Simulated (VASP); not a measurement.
# Lattice of GeRh across functionals and dispersion corrections, part 3 of 3

Wanted: equilibrium cells of GeRh at many levels, with their cost. The start is a computed cell from the Materials Project.

VASP 6.6.1, plane waves and PAW; the level of theory is named at each step.

So far. Step 3 (Relaxation with PBEsol): It ends at 14.24 Å³/atom, -3.7 % from the start, with -0.11 GPa left. The conventional cell has a = 4.847 Å. Step 4 (Relaxation with r2SCAN): It ends at 14.77 Å³/atom, -0.1 % from the start, with 0.00 GPa left. The conventional cell has a = 4.907 Å.

**5. Relaxation with r2SCAN + rVV10**

This step: r2SCAN with rVV10; plane waves and PAW (Ge_d, Rh_pv) (VASP 6.6.1).

LUSE_VDW switches on a nonlocal correlation term for dispersion.

Contents of INCAR:

```
SYSTEM = GeRh
PREC = Accurate
ENCUT = 520
EDIFF = 1E-06
NELM = 100
ISMEAR = -1
SIGMA = 0.05
LREAL = .FALSE.
ALGO = Normal
METAGGA = R2SCAN
LUSE_VDW = .TRUE.
IVDW_NL = 2
BPARAM = 11.95
CPARAM = 0.0093
LASPH = .TRUE.
NBANDS = 71
LORBIT = 11
LWAVE = .FALSE.
LCHARG = .FALSE.
KPAR = 8
IBRION = 2
NSW = 60
ISIF = 3
EDIFFG = -0.01
```

Contents of POSCAR:

```
GeRh
1.0
    4.9083890300      0.0000000000      0.0000000000
    0.0000000000      4.9083890300      0.0000000000
    0.0000000000      0.0000000000      4.9083890300
Ge Rh
4 4
Direct
    0.1662818700      0.3337181300      0.6662818700
    0.3337181300      0.6662818700      0.1662818700
    0.6662818700      0.1662818700      0.3337181300
    0.8337181300      0.8337181300      0.8337181300
    0.8822094400      0.6177905600      0.3822094400
    0.6177905600      0.3822094400      0.8822094400
    0.3822094400      0.8822094400      0.6177905600
    0.1177905600      0.1177905600      0.1177905600
```

Contents of KPOINTS:

```
Automatic mesh
0
Gamma
6 6 6
0 0 0
```

The projector-augmented-wave data sets are Ge_d and Rh_pv (PBE family, release 64).

The run is started by

```console
mpirun -np 8 vasp_std
```

Log:

```text
[banner, memory and clock lines left out]
running    8 mpi-ranks, on    1 nodes
[...]
[... a notice as in an earlier step ...]

|                                                                             |
|               ----> ADVICE to this user running VASP <----                  |
|                                                                             |
|     You have switched on vdW-DFT.                                           |
|     This routine was written and supplied by Jiri Klimes. We recommend      |
|     that you carefully read and cite the following publications:            |
|       J. Klimes, D.R. Bowler, A. Michelides                                 |
|          J. Phys.: Cond Matt. 22 022201 (2010)                              |
|       J. Klimes, D.R. Bowler, A. Michelides                                 |
|          Phys. Rev. B. 83, 195131 (2011)                                    |
|     and references therein.                                                 |
[...]
Total rVV10 correction in eV:      2.6716057   120.5192627
Total rVV10 correction in eV:      2.6716057   120.5192627
Total rVV10 correction in eV:      2.6716057   120.5192627
   1 F= -.15332560E+03 E0= -.15332071E+03  d E =-.153326E+03
[... from here on, the cycles between the ionic steps are left out ...]
   2 F= -.15331447E+03 E0= -.15330980E+03  d E =0.111333E-01
   3 F= -.15333257E+03 E0= -.15332776E+03  d E =-.696180E-02
   4 F= -.15333392E+03 E0= -.15332912E+03  d E =-.135572E-02
   5 F= -.15333697E+03 E0= -.15333217E+03  d E =-.440019E-02
   6 F= -.15333870E+03 E0= -.15333390E+03  d E =-.613776E-02
   7 F= -.15333985E+03 E0= -.15333500E+03  d E =-.114202E-02
   8 F= -.15334095E+03 E0= -.15333601E+03  d E =-.225005E-02
   9 F= -.15334096E+03 E0= -.15333601E+03  d E =-.225580E-02
  10 F= -.15334096E+03 E0= -.15333601E+03  d E =-.225335E-02
  11 F= -.15334105E+03 E0= -.15333611E+03  d E =-.956510E-04
  12 F= -.15334106E+03 E0= -.15333612E+03  d E =-.103907E-03
  13 F= -.15334106E+03 E0= -.15333612E+03  d E =-.105784E-03
  14 F= -.15334106E+03 E0= -.15333612E+03  d E =-.105383E-03
  15 F= -.15334107E+03 E0= -.15333612E+03  d E =-.429325E-05
  16 F= -.15334108E+03 E0= -.15333613E+03  d E =-.133878E-04
[...]
reached required accuracy - stopping structural energy minimisation
```

Wall time 16 min (8 MPI ranks of Intel Xeon 6975P-C (Granite Rapids), shared host); peak memory 4.9 GiB; 2.1 h of CPU time.

Parts of OUTCAR (step 5):

```text
  Total        0.0433235      0.0433235      0.0433235      0.0000000     -0.0000000      0.0000000
  in kB        0.5998350      0.5998350      0.5998350      0.0000000     -0.0000000      0.0000000
  external PRESSURE =       0.5998350 kB  Pullay stress =       0.0000000 kB

 POSITION                                       TOTAL-FORCE (eV/Angst)
 -----------------------------------------------------------------------------------
      0.79897      1.63756      3.23549         0.004712     -0.004712      0.004712
      1.63756      3.23549      0.79897        -0.004712      0.004712      0.004712
      3.23549      0.79897      1.63756         0.004712      0.004712     -0.004712
      4.07408      4.07408      4.07408        -0.004712     -0.004712     -0.004712
      4.27034      3.03923      1.83382         0.000185     -0.000185      0.000185
      3.03923      1.83382      4.27034        -0.000185      0.000185      0.000185
      1.83382      4.27034      3.03923         0.000185      0.000185     -0.000185
      0.60271      0.60271      0.60271        -0.000185     -0.000185     -0.000185
 -----------------------------------------------------------------------------------
    total drift:                                0.000000      0.000000      0.000000

  FREE ENERGIE OF THE ION-ELECTRON SYSTEM (eV)
  ---------------------------------------------------
  free  energy   TOTEN  =      -153.3410751816 eV

  energy  without entropy=     -153.3311813517  energy(sigma->0) =     -153.33612827

[... 2 parts as in an earlier step ...]

[... 2 further parts left out ...]
[key lines of the parts left out:]
E-fermi :  10.3982
```

Step by step:

```csv
step,energy less that of the first step (eV),largest force (eV/Å),pressure (GPa),volume (Å³)
1,0.0000,0.0235,-1.89,118.25
2,0.0111,0.2119,3.28,115.29
3,-0.0070,0.0784,0.02,117.11
4,-0.0083,0.0755,0.03,117.00
5,-0.0114,0.0688,0.02,116.68
6,-0.0131,0.1084,0.05,116.05
7,-0.0142,0.0816,-0.01,115.98
8,-0.0154,0.0234,-0.18,115.81
9,-0.0154,0.0198,-0.14,115.80
10,-0.0154,0.0230,-0.15,115.81
11,-0.0154,0.0068,0.13,115.65
12,-0.0155,0.0105,-0.02,115.68
13,-0.0155,0.0088,0.15,115.67
14,-0.0155,0.0102,0.06,115.68
15,-0.0155,0.0057,-0.21,115.74
16,-0.0155,0.0082,0.06,115.72
```

```csv
"conventional cell, symmetrised",before,after,change
a (Å),4.908,4.873,-0.7 %
b (Å),4.908,4.873,-0.7 %
c (Å),4.908,4.873,-0.7 %
volume (Å³/atom),14.78,14.46,-2.1 %
```

The atoms that moved most (Å, as changes of fractional coordinates times the final cell):

```csv
atom,dx,dy,dz,length
Rh6,0.029,-0.029,-0.029,0.050
Rh7,-0.029,-0.029,0.029,0.050
Rh5,-0.029,0.029,-0.029,0.050
Rh8,0.029,0.029,0.029,0.050
Ge4,0.011,0.011,0.011,0.020
Ge3,-0.011,-0.011,0.011,0.020
Ge1,-0.011,0.011,-0.011,0.020
Ge2,0.011,-0.011,-0.011,0.020
```

The relaxed structure:

```cif
data_structure
_symmetry_space_group_name_H-M 'P 1'
_symmetry_Int_Tables_number 1
_cell_length_a 4.8730
_cell_length_b 4.8730
_cell_length_c 4.8730
_cell_angle_alpha 90.000
_cell_angle_beta 90.000
_cell_angle_gamma 90.000
_cell_volume 115.72
loop_
_atom_site_label
_atom_site_type_symbol
_atom_site_fract_x
_atom_site_fract_y
_atom_site_fract_z
_atom_site_occupancy
Ge1 Ge 0.16396 0.33604 0.66396 1
Ge2 Ge 0.33604 0.66396 0.16396 1
Ge3 Ge 0.66396 0.16396 0.33604 1
Ge4 Ge 0.83604 0.83604 0.83604 1
Rh5 Rh 0.87632 0.62368 0.37632 1
Rh6 Rh 0.62368 0.37632 0.87632 1
Rh7 Rh 0.37632 0.87632 0.62368 1
Rh8 Rh 0.12368 0.12368 0.12368 1
```

It ends at 14.46 Å³/atom, -2.1 % from the start, with 0.06 GPa left. The conventional cell has a = 4.873 Å. Against plain r2SCAN, the dispersion term moves a by -0.7 %.

**6. Relaxation with SCAN**

This step: SCAN; plane waves and PAW (Ge_d, Rh_pv) (VASP 6.6.1).

SCAN adds the kinetic-energy density; it is numerically more delicate than r2SCAN.

INCAR, as its differences from that of step 5:

```diff
@@ -9,7 +9,3 @@
 ALGO = Normal
-METAGGA = R2SCAN
-LUSE_VDW = .TRUE.
-IVDW_NL = 2
-BPARAM = 11.95
-CPARAM = 0.0093
+METAGGA = SCAN
 LASPH = .TRUE.
```

POSCAR is that of step 5.

KPOINTS is that of step 5.

The run is started by

```console
mpirun -np 8 vasp_std
```

Log:

```text
[... set-up lines as in an earlier step ...]
 entering main loop
       N       E                     dE             d eps       ncg     rms          rms(c)
DAV:   1     0.164800913979E+04    0.16480E+04   -0.56531E+04  4840   0.443E+03
DAV:   2     0.768690452246E+02   -0.15711E+04   -0.15114E+04  3408   0.123E+03
DAV:   3    -0.215379015201E+03   -0.29225E+03   -0.27988E+03  3500   0.295E+02
DAV:   4    -0.237512991096E+03   -0.22134E+02   -0.21590E+02  3968   0.864E+01
[...]
DAV:  17    -0.215951516834E+03    0.61982E-05   -0.14682E-07  1795   0.315E-03    0.365E-04
DAV:  18    -0.215951514925E+03    0.19088E-05   -0.61812E-08  1781   0.174E-03    0.156E-04
DAV:  19    -0.215951515826E+03   -0.90111E-06   -0.22348E-08  1746   0.135E-03
   1 F= -.21595152E+03 E0= -.21594663E+03  d E =-.215952E+03
[... from here on, the cycles between the ionic steps are left out ...]
   2 F= -.21587296E+03 E0= -.21586849E+03  d E =0.785546E-01
   3 F= -.21598086E+03 E0= -.21597613E+03  d E =-.293417E-01
   4 F= -.21598086E+03 E0= -.21597614E+03  d E =-.293451E-01
   5 F= -.21598083E+03 E0= -.21597612E+03  d E =-.293155E-01
   6 F= -.21598135E+03 E0= -.21597663E+03  d E =-.514777E-03
   7 F= -.21598200E+03 E0= -.21597726E+03  d E =-.116492E-02
   8 F= -.21598243E+03 E0= -.21597770E+03  d E =-.438586E-03
   9 F= -.21598249E+03 E0= -.21597776E+03  d E =-.490583E-03
  10 F= -.21598257E+03 E0= -.21597784E+03  d E =-.569088E-03
  11 F= -.21598264E+03 E0= -.21597794E+03  d E =-.782769E-04
  12 F= -.21598267E+03 E0= -.21597796E+03  d E =-.106439E-03
[...]
reached required accuracy - stopping structural energy minimisation
```

Run time: 7.3 min. Hardware: 8 MPI ranks; peak memory 3.1 GiB.

From OUTCAR (step 6):

```text
  Total       -0.0179580     -0.0179580     -0.0179580     -0.0000000     -0.0000000      0.0000000
  in kB       -0.2472552     -0.2472552     -0.2472552     -0.0000000     -0.0000000      0.0000000
  external PRESSURE =      -0.2472552 kB  Pullay stress =       0.0000000 kB

 POSITION                                       TOTAL-FORCE (eV/Angst)
 -----------------------------------------------------------------------------------
      0.81597      1.62508      3.25703        -0.001870      0.001870     -0.001870
      1.62508      3.25703      0.81597         0.001870     -0.001870     -0.001870
      3.25703      0.81597      1.62508        -0.001870     -0.001870      0.001870
      4.06614      4.06614      4.06614         0.001870      0.001870      0.001870
      4.31613      3.00704      1.87508         0.004512     -0.004512      0.004512
      3.00704      1.87508      4.31613        -0.004512      0.004512      0.004512
      1.87508      4.31613      3.00704         0.004512      0.004512     -0.004512
      0.56598      0.56598      0.56598        -0.004512     -0.004512     -0.004512
 -----------------------------------------------------------------------------------
    total drift:                               -0.000001     -0.000000     -0.000000

  FREE ENERGIE OF THE ION-ELECTRON SYSTEM (eV)
  ---------------------------------------------------
  free  energy   TOTEN  =      -215.9826718172 eV

  energy  without entropy=     -215.9732502801  energy(sigma->0) =     -215.97796105

[... 2 parts as in an earlier step ...]

[... 2 further parts left out ...]
[key lines of the parts left out:]
E-fermi :  10.1590
```

It ends at 14.55 Å³/atom, -1.6 % from the start, with -0.02 GPa left. The conventional cell has a = 4.882 Å.

**7. Relaxation with rev-vdW-DF2**

This step: rev-vdW-DF2; plane waves and PAW (Ge_d, Rh_pv) (VASP 6.6.1).

rev-vdW-DF2 revises the exchange of vdW-DF2 for solids.

INCAR, as its differences from that of step 6:

```diff
@@ -9,3 +9,8 @@
 ALGO = Normal
-METAGGA = SCAN
+GGA = MK
+AGGAC = 0
+LUSE_VDW = .TRUE.
+PARAM1 = 0.1234
+PARAM2 = 0.711357
+ZAB_VDW = -1.8867
 LASPH = .TRUE.
```

POSCAR is that of step 6.

KPOINTS is that of step 6.

The run is started by

```console
mpirun -np 8 vasp_std
```

Log:

```text
[banner, memory and clock lines left out]
running    8 mpi-ranks, on    1 nodes
[...]
[... a notice as in an earlier step ...]

 [... a notice as in an earlier step ...]

 [... a notice as in an earlier step ...]

 LDA part: xc-table for (Slater+PW92), standard interpolation
 POSCAR, INCAR and KPOINTS ok, starting setup
[...]
entering main loop
       N       E                     dE             d eps       ncg     rms          rms(c)
DAV:   1     0.181311042220E+04    0.18131E+04   -0.55170E+04  4853   0.433E+03
DAV:   2     0.275200980021E+03   -0.15379E+04   -0.14793E+04  3408   0.120E+03
DAV:   3    -0.696095839938E+01   -0.28216E+03   -0.27033E+03  3485   0.286E+02
DAV:   4    -0.285450412407E+02   -0.21584E+02   -0.21051E+02  4016   0.843E+01
[...]
DAV:  11    -0.278397106930E+02    0.14615E-04   -0.35317E-04  3691   0.146E-01    0.318E-02
DAV:  12    -0.278397166810E+02   -0.59880E-05   -0.20586E-05  4273   0.338E-02    0.808E-03
DAV:  13    -0.278397168384E+02   -0.15739E-06   -0.29165E-06  2781   0.158E-02
   1 F= -.27839717E+02 E0= -.27834261E+02  d E =-.278397E+02
[... from here on, the cycles between the ionic steps are left out ...]
   2 F= -.27832372E+02 E0= -.27826549E+02  d E =0.734471E-02
   3 F= -.27846435E+02 E0= -.27840839E+02  d E =-.671824E-02
   4 F= -.27846436E+02 E0= -.27840842E+02  d E =-.671904E-02
   5 F= -.27847576E+02 E0= -.27841983E+02  d E =-.113993E-02
   6 F= -.27850343E+02 E0= -.27844747E+02  d E =-.390760E-02
   7 F= -.27853108E+02 E0= -.27847481E+02  d E =-.667242E-02
   8 F= -.27849300E+02 E0= -.27843521E+02  d E =-.286364E-02
   9 F= -.27853239E+02 E0= -.27847583E+02  d E =-.680311E-02
  10 F= -.27848013E+02 E0= -.27842163E+02  d E =0.522620E-02
  11 F= -.27853334E+02 E0= -.27847655E+02  d E =-.949665E-04
[...]
reached required accuracy - stopping structural energy minimisation
```

Wall time 9.9 min (8 MPI ranks); peak memory 5.7 GiB; 79 min of CPU time.

From OUTCAR (step 7):

```text
  Total        0.0016538      0.0016538      0.0016538      0.0000000      0.0000000      0.0000000
  in kB        0.0224547      0.0224547      0.0224547      0.0000000      0.0000000      0.0000000
  external PRESSURE =       0.0224547 kB  Pullay stress =       0.0000000 kB

 POSITION                                       TOTAL-FORCE (eV/Angst)
 -----------------------------------------------------------------------------------
      0.80573      1.64671      3.25816         0.001645     -0.001645      0.001645
      1.64671      3.25816      0.80573        -0.001645      0.001645      0.001645
      3.25816      0.80573      1.64671         0.001645      0.001645     -0.001645
      4.09914      4.09914      4.09914        -0.001645     -0.001645     -0.001645
      4.29992      3.05738      1.84749         0.002528     -0.002528      0.002528
      3.05738      1.84749      4.29992        -0.002528      0.002528      0.002528
      1.84749      4.29992      3.05738         0.002528      0.002528     -0.002528
      0.60494      0.60494      0.60494        -0.002528     -0.002528     -0.002528
 -----------------------------------------------------------------------------------
    total drift:                               -0.000000      0.000000      0.000000

  FREE ENERGIE OF THE ION-ELECTRON SYSTEM (eV)
  ---------------------------------------------------
  free  energy   TOTEN  =       -27.8533339581 eV

  energy  without entropy=      -27.8419766048  energy(sigma->0) =      -27.84765528

[... 2 parts as in an earlier step ...]

[... 2 further parts left out ...]
[key lines of the parts left out:]
E-fermi :  10.0986
```

It ends at 14.75 Å³/atom, -0.2 % from the start, with 0.00 GPa left. The conventional cell has a = 4.905 Å.

**8. The cells as a table**

This step: relaxed cells at several levels; plane waves and PAW (VASP 6.6.1).

No new run; the numbers come from the runs before.

Lengths are those of the conventional cell; cost is the wall time of each run, as given at its step, times its ranks, without the set-up around it. Results by level, by row:

```csv
level,volume (Å³/atom),change from the start (%),a (Å),cost (core minutes)
LDA,13.95,-5.7,4.814,27.2
PBEsol,14.24,-3.7,4.847,15.7
r2SCAN,14.77,-0.1,4.907,31.9
r2SCAN + rVV10,14.46,-2.1,4.873,129
SCAN,14.55,-1.6,4.882,58.3
rev-vdW-DF2,14.75,-0.2,4.905,79.5
```

**9. What came out**

- volume, LDA: 13.95 Å³/atom
- volume, PBEsol: 14.24 Å³/atom
- volume, r2SCAN: 14.77 Å³/atom
- volume, r2SCAN + rVV10: 14.46 Å³/atom
- volume, SCAN: 14.55 Å³/atom
- volume, rev-vdW-DF2: 14.75 Å³/atom

What this shows: For GeRh the levels give volumes between 13.95 Å³/atom (LDA) and 14.77 Å³/atom (r2SCAN), a spread of 5.9 %, while the cost of the finished runs spans a factor of 8.2. The costs hold the number of ionic steps as well as the price of the functional. Adding rVV10 to r2SCAN changes the volume by -2.1 % (a by -0.7 %). Within 0.02 Å all end in space group P2_13; the runs can't lower the symmetry of the start. Each is a single relaxation on the plane waves of the start cell, so larger changes of volume carry a basis-set error that was not tested here. Zero-point and thermal expansion are not included.

[Lines on the potential files, build, host, timing and source positions are cut from VASP's logs without a mark.]

[Logs are printed without paths, hosts, clocks, repeated set-up lines and the standing remarks that a program may print on its own settings, such as how far it seeks lower states.]

[Hosts, paths, dates, database ids (printed as entryN), source tags and the programs' standing remarks are cut or masked in the printed files.]

[A measured line is paired with the nearest computed mode of its activity, which favours agreement.]

[In band tables of VASP the shares of atoms and orbitals are scaled to a sum of 1 inside the atoms' spheres.]
